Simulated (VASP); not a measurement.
# CaHg (P4mm) in VASP: further runs

CaHg is run at these levels: PBEsol; tasks: single point.

All numbers are computed with VASP 6.6.1; they aren't measurements. Logs are shortened: lines on timing, memory, paths and dates and some standing lists are left out, and cuts for length are marked.

## Step 1: The cell of the first run

The structure is tetragonal, space group P4mm (No. 99). Conventional cell: a = 3.755 Å, b = 3.755 Å, c = 3.755 Å, α = 90.00°, β = 90.00°, γ = 90.00°. Ca (site symmetry 4mm) has 8 Hg at 3.14 to 3.37 Å and 6 Ca at 3.75 Å within 4.1 Å. Hg (site symmetry 4mm) has 8 Ca at 3.14 to 3.37 Å and 6 Hg at 3.75 Å within 4.1 Å.

## Step 2: Single point, PBEsol

Contents of INCAR:

```
SYSTEM = CaHg
PREC = Accurate ; ENCUT = 520
EDIFF = 1E-6 ; ISMEAR = 0
SIGMA = 0.15 ; LREAL = .FALSE.
LASPH = .TRUE. ; NELM = 60
ALGO = Fast ; ISIF = 2
LWAVE = .FALSE. ; LCHARG = .FALSE.
GGA = PS ; NBANDS = 18
```

Contents of KPOINTS:

```
regular mesh
0
G
  12 12 12
  0 0 0
```

Contents of POSCAR:

```
CaHg
1.0
    3.7546546800      0.0000000000      0.0000000000
    0.0000000000      3.7546546800      0.0000000000
    0.0000000000      0.0000000000      3.7546546800
Ca Hg
1 1
Direct
    0.0000000000      0.0000000000      0.0000000000
    0.5532672155      0.5000000000      0.5000000000
```

Potentials or basis: VASP PAW PBE potentials, release 64 (Ca_sv, Hg).

Run with:

```bash
$ cat potpaw_PBE.64/Ca_sv/POTCAR potpaw_PBE.64/Hg/POTCAR > POTCAR
$ mpirun -np 1 vasp_std > vasp.out
```

OUTCAR:

```text
SYSTEM = CaHg
   PREC = Accurate
   ENCUT = 520
   EDIFF = 1E-6
   ISMEAR = 0
   LREAL = .FALSE.
   LASPH = .TRUE.
   NELM = 60
   ISIF = 2
   GGA = PS

 ion  position               nearest neighbor table
   1  0.000  0.000  0.000-   2 3.14   2 3.14   2 3.14   2 3.14   2 3.37   2 3.37   2 3.37   2 3.37

   2  0.553  0.500  0.500-   1 3.14   1 3.14   1 3.14   1 3.14   1 3.37   1 3.37   1 3.37   1 3.37

  LATTYP: Found a simple cubic cell.
 ALAT       =     3.7546546800

  Lattice vectors:

 A1 = (   3.7546546800,   0.0000000000,   0.0000000000)
 A2 = (   0.0000000000,   3.7546546800,   0.0000000000)
 A3 = (   0.0000000000,   0.0000000000,   3.7546546800)

Analysis of symmetry for initial positions (statically):
=====================================================================
 Subroutine PRICEL returns:
 Original cell was already a primitive cell.

 Routine SETGRP: Setting up the symmetry group for a
 simple cubic supercell.

 Subroutine GETGRP returns: Found  8 space group operations
 (whereof  8 operations were pure point group operations)
 out of a pool of 48 trial point group operations.

The static configuration has the point symmetry C_4v.

Analysis of symmetry for dynamics (positions and initial velocities):
=====================================================================
 Subroutine PRICEL returns:
 Original cell was already a primitive cell.

 Routine SETGRP: Setting up the symmetry group for a
 simple cubic supercell.

 Subroutine GETGRP returns: Found  8 space group operations
 (whereof  8 operations were pure point group operations)
 out of a pool of 48 trial point group operations.

The dynamic configuration has the point symmetry C_4v.

 Subroutine INISYM returns: Found  8 space group operations
 (whereof  8 operations are pure point group operations),
 and found     1 'primitive' translations

----------------------------------------------------------------------------------------

                                     Primitive cell

  volume of cell :      52.9310

  direct lattice vectors                    reciprocal lattice vectors
     3.754654680  0.000000000  0.000000000     0.266336078  0.000000000  0.000000000
     0.000000000  3.754654680  0.000000000     0.000000000  0.266336078  0.000000000
     0.000000000  0.000000000  3.754654680     0.000000000  0.000000000  0.266336078

  length of vectors
     3.754654680  3.754654680  3.754654680     0.266336078  0.266336078  0.266336078

  position of ions in fractional coordinates (direct lattice)
     0.000000000  0.000000000  0.000000000
     0.553267216  0.500000000  0.500000000

  ion indices of the primitive-cell ions
   primitive index   ion index
                 1           1
                 2           2

----------------------------------------------------------------------------------------

 KPOINTS: regular mesh

Automatic generation of k-mesh.
 Grid dimensions read from file:
 generate k-points for:   12   12   12

 Generating k-lattice:

  Cartesian coordinates                     Fractional coordinates (reciprocal lattice)
     0.022194673  0.000000000  0.000000000     0.083333333  0.000000000  0.000000000
     0.000000000  0.022194673  0.000000000     0.000000000  0.083333333  0.000000000
     0.000000000  0.000000000  0.022194673     0.000000000  0.000000000  0.083333333

  Length of vectors
     0.022194673  0.022194673  0.022194673

  Shift w.r.t. Gamma in fractional coordinates (k-lattice)
     0.000000000  0.000000000  0.000000000

 Subroutine IBZKPT returns following result:
 ===========================================

 Found    196 irreducible k-points:

 Following reciprocal coordinates:
            Coordinates               Weight
  0.000000  0.000000  0.000000      1.000000
  0.083333  0.000000  0.000000      2.000000
  0.000000  0.083333  0.000000      4.000000
  0.166667  0.000000  0.000000      2.000000
  0.000000  0.166667  0.000000      4.000000
  0.250000  0.000000  0.000000      2.000000
[... 16 lines left out ...]
  0.000000  0.333333  0.083333      8.000000
  0.083333  0.000000  0.333333      8.000000
 [... further k-points ...]
   k-points           NKPTS =    196   k-points in BZ     NKDIM =    196   number of bands    NBANDS=     18
   number of dos      NEDOS =    301   number of ions     NIONS =      2
   total plane-waves  NPLWV =  21952
   dimension x,y,z NGX =    28 NGY =   28 NGZ =   28
   dimension x,y,z NGXF=    56 NGYF=   56 NGZF=   56
   ions per type =               1   1
   NGX,Y,Z   is equivalent  to a cutoff of  12.40, 12.40, 12.40 a.u.
   NGXF,Y,Z  is equivalent  to a cutoff of  24.80, 24.80, 24.80 a.u.
 SYSTEM =  CaHg
   PREC   = accura    normal or accurate (medium, high low for compatibility)
   ISTART =      0    job   : 0-new  1-cont  2-samecut
   ICHARG =      2    charge: 1-file 2-atom 10-const
   ISPIN  =      1    spin polarized calculation?
   LNONCOLLINEAR =      F non collinear calculations
   LSORBIT =      F    spin-orbit coupling
   LASPH  =      T    aspherical Exc in radial PAW
   ENCUT  =  520.0 eV  38.22 Ry    6.18 a.u.   6.98  6.98  6.98*2*pi/ulx,y,z
   NELM   =     60;   NELMIN=  2; NELMDL= -5     # of ELM steps
   EDIFF  = 0.1E-05   stopping-criterion for ELM
   LREAL  =      F    real-space projection
   EDIFFG = 0.1E-04   stopping-criterion for IOM
   NSW    =      0    number of steps for IOM
   IBRION =     -1    ionic relax: 0-MD 1-quasi-New 2-CG
   NFREE  =      0    steps in history (QN), initial steepest desc. (CG)
   ISIF   =      2    stress and relaxation
   ISYM   =      2    0-nonsym 1-usesym 2-fastsym
   POTIM  = 0.5000    time-step for ionic-motion
   TEBEG  =    0.0;   TEEND  =   0.0 temperature during run
   PSTRESS=    0.0 pullay stress
   NELECT =      22.0000    total number of electrons
   NUPDOWN=      -1.0000    fix difference up-down
   EMIN   =  10.00;   EMAX   =-10.00  energy-range for DOS
   EFERMI =   0.00;   METHOD = LEGACY
   ISMEAR =     0;   SIGMA  =   0.15  broadening in eV -4-tet -1-fermi 0-gaus
   EFERMI_NEDOS =   21; number of points for ismear=-14 and -15
   IALGO  =     68    algorithm
   IMIX   =      4    mixing-type and parameters
     AMIX     =   0.40;   BMIX     =  1.00
     AMIX_MAG =   1.60;   BMIX_MAG =  1.00
  volume/ion in A,a.u.               =      26.47       178.60
  Fermi-wavevector in a.u.,A,eV,Ry     =   1.221741  2.308755 20.308742  1.492650
  Thomas-Fermi vector in A             =   2.356912
   LORBIT       =      0    0 simple, 1 ext, 2 COOP (PROOUT), +10 PAW based schemes
   GGA     = PS    functional components
   LHFCALC =     F    Hartree Fock is set to
   AEXX    =    0.0000 exact exchange contribution
   IVDW    =     0    specifies the selected vdW correction
   LEPSILON=     F    determine dielectric tensor
   LRPA    =     F    only Hartree local field effects (RPA)
 non-spin polarized calculation
 RMM-DIIS sequential band-by-band and
 Gauss-broadening in eV      SIGMA  =   0.15
  energy-cutoff  :      520.00
  volume of cell :       52.93
 maximum number of plane-waves:      1452
 NGX is ok and might be reduce to    28
   NGX = 13   NGY = 13   NGZ = 13

 number of electron      22.0000000 magnetization

 Free energy of the ion-electron system (eV)
  ---------------------------------------------------
  ext. energy  EPLUGINS =         0.00000000
  ---------------------------------------------------
  free energy    TOTEN  =        -3.89904354 eV

  energy without entropy =       -3.88530350  energy(sigma->0) =       -3.89217352

 E-fermi :   3.1471     XC(G=0):  -9.9305

 val. band max:        3.1367372827   @ k =   0.3333   0.4167   0.3333
 cond. band min:       3.1476057723   @ k =   0.3333   0.3333   0.3333
 fundamental gap:      0.0108684896
 Fermi energy:         3.1470594431

 k-point     1 :       0.0000    0.0000    0.0000
  band No.  band energies     occupation
      1     -37.9810      2.00000
      2     -19.0311      2.00000
      3     -19.0308      2.00000
      4     -19.0308      2.00000
      5      -4.3617      2.00000
      6      -4.3420      2.00000
[... 10 lines left out ...]
     17       7.7646      0.00000
     18       7.8228      0.00000

 k-point     2 :       0.0833    0.0000    0.0000
  band No.  band energies     occupation
      1     -37.9804      2.00000
      2     -19.0403      2.00000
      3     -19.0302      2.00000
      4     -19.0302      2.00000
      5      -4.3558      2.00000
      6      -4.3203      2.00000
[... 10 lines left out ...]
     17       8.3138      0.00000
     18       8.3138      0.00000

 k-point     3 :       0.0000    0.0833    0.0000
  band No.  band energies     occupation
      1     -37.9804      2.00000
      2     -19.0401      2.00000
      3     -19.0304      2.00000
      4     -19.0302      2.00000
      5      -4.3467      2.00000
      6      -4.3260      2.00000
[... 10 lines left out ...]
     17       8.3420      0.00000
     18       8.4062      0.00000

 k-point     4 :       0.1667    0.0000    0.0000
  band No.  band energies     occupation
      1     -37.9788      2.00000
      2     -19.0653      2.00000
      3     -19.0285      2.00000
      4     -19.0285      2.00000
      5      -4.3394      2.00000
      6      -4.2699      2.00000
[... 375 lines left out ...]
      4     -19.0231      2.00000
      5      -4.2772      2.00000
      6      -4.1171      2.00000
[... 10 lines left out ...]
     17      10.1152      0.00000
     18      10.9870      0.00000

 k-point    23 :       0.0000    0.3333    0.0833
  band No.  band energies     occupation
      1     -37.9737      2.00000
      2     -19.1322      2.00000
      3     -19.0325      2.00000
      4     -19.0229      2.00000
      5      -4.2656      2.00000
      6      -4.1180      2.00000
[... 10 lines left out ...]
     17      10.1543      0.00000
     18      10.9093      0.00000

 k-point    24 :       0.0833    0.0000    0.3333
  band No.  band energies     occupation
      1     -37.9737      2.00000
      2     -19.1322      2.00000
      3     -19.0321      2.00000
      4     -19.0232      2.00000
      5      -4.2701      2.00000
      6      -4.1141      2.00000
[... 10 lines left out ...]
     17      10.0644      0.00000
     18      11.0524      0.00000

 [... further k-points ...]

------------------------ aborting loop because EDIFF is reached ----------------------------------------

  FORCE on cell =-STRESS in cart. coord.  units (eV):
  Direction    XX          YY          ZZ          XY          YZ          ZX
  --------------------------------------------------------------------------------------
  -------------------------------------------------------------------------------------
  Total       -0.2589756     -0.1752558     -0.1752558      0.0000000      0.0000000     -0.0000000
  in kB       -7.8389790     -5.3048480     -5.3048480      0.0000000      0.0000000     -0.0000000
  external PRESSURE =      -6.1495583 kB  Pullay stress =       0.0000000 kB

 VOLUME and BASIS-vectors are now :
 -----------------------------------------------------------------------------
  energy-cutoff  :      520.00
  volume of cell :       52.93
      direct lattice vectors                 reciprocal lattice vectors
     3.754654680  0.000000000  0.000000000     0.266336078  0.000000000  0.000000000
     0.000000000  3.754654680  0.000000000     0.000000000  0.266336078  0.000000000
     0.000000000  0.000000000  3.754654680     0.000000000  0.000000000  0.266336078

 POSITION                                       TOTAL-FORCE (eV/Angst)
 -----------------------------------------------------------------------------------
      0.00000      0.00000      0.00000         0.391291      0.000000      0.000000
      2.07733      1.87733      1.87733        -0.391291      0.000000     -0.000000
 -----------------------------------------------------------------------------------
    total drift:                               -0.000841     -0.000000     -0.000000

  FREE ENERGIE OF THE ION-ELECTRON SYSTEM (eV)
  ---------------------------------------------------
  free  energy   TOTEN  =        -3.8990435412 eV

  energy  without entropy=       -3.8853034973  energy(sigma->0) =       -3.89217352
```

Wall time 3.4 min (1 thread of Intel Xeon 8259CL, shared host); peak memory 0.31 GiB.

What came out:

- Free energy: -3.8990 eV
- Pressure: -0.6 GPa
- Largest force: 0.391 eV/Å
- Band gap on the k mesh: zero (bands 11 and 12 overlap by 2.34 eV)

Forces in eV/Å, atoms in the order of the input:
```
Ca   0.391  0.000  0.000
Hg  -0.391  0.000  0.000
```

Stress tensor (GPa, compression positive):
```
-0.78  0.00  0.00
 0.00 -0.53  0.00
 0.00  0.00 -0.53
```

Levels at points of the mesh, in eV from the Fermi level:
```tsv
k point	band 9	band 10	band 11	band 12	band 13	band 14
(0.00, 0.00, 0.00)	-7.00	-7.00	1.63	1.77	4.25	4.25
(0.50, 0.00, 0.00)	-6.98	-4.92	-2.80	1.73	2.29	2.29
(0.00, 0.50, 0.00)	-6.97	-4.91	-2.81	1.74	2.28	2.36
(0.50, 0.50, 0.00)	-6.71	-3.95	-0.49	-0.48	1.68	3.71
(0.00, 0.50, 0.50)	-6.71	-3.99	-0.47	-0.47	1.63	3.70
(0.50, 0.50, 0.50)	-6.69	-1.96	-0.71	-0.71	-0.57	4.96
```

Caveat: the cell differs from its parent crystal (all Hg atoms moved -0.200 Å, as atom 2 towards its neighbour atom 2 (Hg) at 3.755 Å); the PAW data sets were made with another functional, which shifts forces and pressure a little; spin-orbit coupling is left out, which moves the levels of the heavy elements.

## Step 3: Single point, PBEsol

Contents of INCAR:

```
ALGO = Fast
EDIFF = 1E-6
ENCUT = 520
GGA = PS
ISIF = 2
ISMEAR = 0
LASPH = True
LCHARG = False
LREAL = False
LWAVE = False
NBANDS = 18
NELM = 80
PREC = Accurate
SIGMA = 0.15
```

Contents of KPOINTS:

```
k-points
0
Gamma
  12 12 12
```

Edit POSCAR of step 2 so:

```diff
@@ -9,2 +9,2 @@
     0.0000000000      0.0000000000      0.0000000000
-    0.5532672155      0.5000000000      0.5000000000
+    0.4600495884      0.5000000000      0.5000000000
```

Potentials or basis: VASP PAW PBE potentials, release 64 (Ca_sv, Hg).

Run with:

```bash
$ cat potpaw_PBE.64/Ca_sv/POTCAR potpaw_PBE.64/Hg/POTCAR > POTCAR
$ mpirun -np 1 vasp_std > vasp.out
```

Run time: 3.8 min. Hardware: 1 thread of Intel Xeon 8259CL, shared host; peak memory 0.31 GiB.

Results (log left out):

```
Free energy            : -3.9162 eV
Pressure               : -0.8 GPa
Largest force          : 0.293 eV/Å
Band gap on the k mesh : zero (bands 11 and 12 overlap by 2.40 eV)
```

Forces in eV/Å, atoms in the order of the input:
```
Ca  -0.293  0.000  0.000
Hg   0.293  0.000  0.000
```

Stress tensor (GPa, compression positive):
```
-0.90  0.00  0.00
 0.00 -0.76  0.00
 0.00  0.00 -0.76
```

Levels at points of the mesh, in eV from the Fermi level:
| k point | band 8 | band 9 | band 10 | band 11 | band 12 | band 13 | band 14 | band 15 |
| --- | --- | --- | --- | --- | --- | --- | --- | --- |
| (0.00, 0.00, 0.00) | -7.01 | -7.00 | -7.00 | 1.68 | 1.76 | 4.30 | 4.30 | 4.44 |
| (0.50, 0.00, 0.00) | -7.13 | -6.97 | -4.91 | -2.81 | 1.72 | 2.29 | 2.29 | 4.32 |
| (0.00, 0.50, 0.00) | -7.13 | -6.96 | -4.91 | -2.82 | 1.72 | 2.28 | 2.32 | 4.33 |
| (0.50, 0.50, 0.00) | -7.19 | -6.70 | -3.95 | -0.48 | -0.48 | 1.67 | 3.73 | 3.76 |
| (0.00, 0.50, 0.50) | -7.18 | -6.70 | -3.98 | -0.48 | -0.48 | 1.64 | 3.72 | 3.72 |
| (0.50, 0.50, 0.50) | -6.69 | -6.69 | -1.90 | -0.72 | -0.72 | -0.64 | 5.00 | 5.00 |

Caveat: the cell differs from its parent crystal (all Hg atoms moved +0.150 Å, as atom 2 towards its neighbour atom 2 (Hg) at 3.755 Å); the PAW data sets were made with another functional, which shifts forces and pressure a little; spin-orbit coupling is left out, which moves the levels of the heavy elements.
